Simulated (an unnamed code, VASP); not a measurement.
# One calculation of CsMg3, two programs

```
CELL_PARAMETERS angstrom
3.70189 0.00000 0.00000
0.00000 4.83452 0.00000
0.00000 0.00000 8.32052
ATOMIC_POSITIONS crystal
Cs 0.50000 0.00000 0.13759
Mg 0.50000 0.50000 0.74904
Mg 0.00000 0.50000 0.44918
Mg 0.00000 0.00000 0.66419
```

Change from the starting cell: volume scaled by 0.96.

Alike in both runs: task single point; functional PBE; k mesh 7 × 6 × 3; occupations fermi-dirac, width 0.05 eV; no spin polarisation.

|  | VASP | unnamed code |
| --- | --- | --- |
| version | VASP 6.6.1 | unnamed code |
| potentials or method | VASP PAW PBE potentials, release 64 (Cs_sv, Mg) | unnamed-code PAW |
| plane-wave cutoff (eV) | 520 | 420 |
| valence electrons in the cell | 15 | 39 |

VASP gave:

```
gap on the k mesh at the Fermi level (eV)       : none
pressure (GPa)                                  : 0.6
largest component of the traceless stress (GPa) : 0.79
rms of the force components (eV/Å)              : 0.036
```

Q: What did the unnamed code give for the same quantities?

A: gap on the k mesh at the Fermi level (eV): none; pressure (GPa): 0.6; largest component of the traceless stress (GPa): 0.79; rms of the force components (eV/Å): 0.037.

Atom by atom the forces differ by 0.003 eV/Å (rms over components). A gap of «none» marks a metal or a gap that the smearing closes. The two sets of potentials don't hold the same shells in valence.

Spin-orbit coupling is left out, which matters for the levels of Cs.

Cost of the runs:

|  | VASP | unnamed code |
| --- | --- | --- |
| wall time | not given | 9.2 s |
| run on | 1 core | 2 threads |
| processor | Intel Xeon Platinum 8175M (Skylake/Cascade Lake) | Intel Xeon at 2.5 GHz (Skylake/Cascade Lake) |
| launch command | `mpirun -np 1 vasp_std > vasp.out` | `dft run input.yaml --threads 2 --pin off --max-ram 5120MiB --backend cpu --events-out ev --progress --plain --runs-dir out` |

Each run was timed once on a shared host, so it is rough. A time includes anything else that the run computed. The unnamed code was a development build.
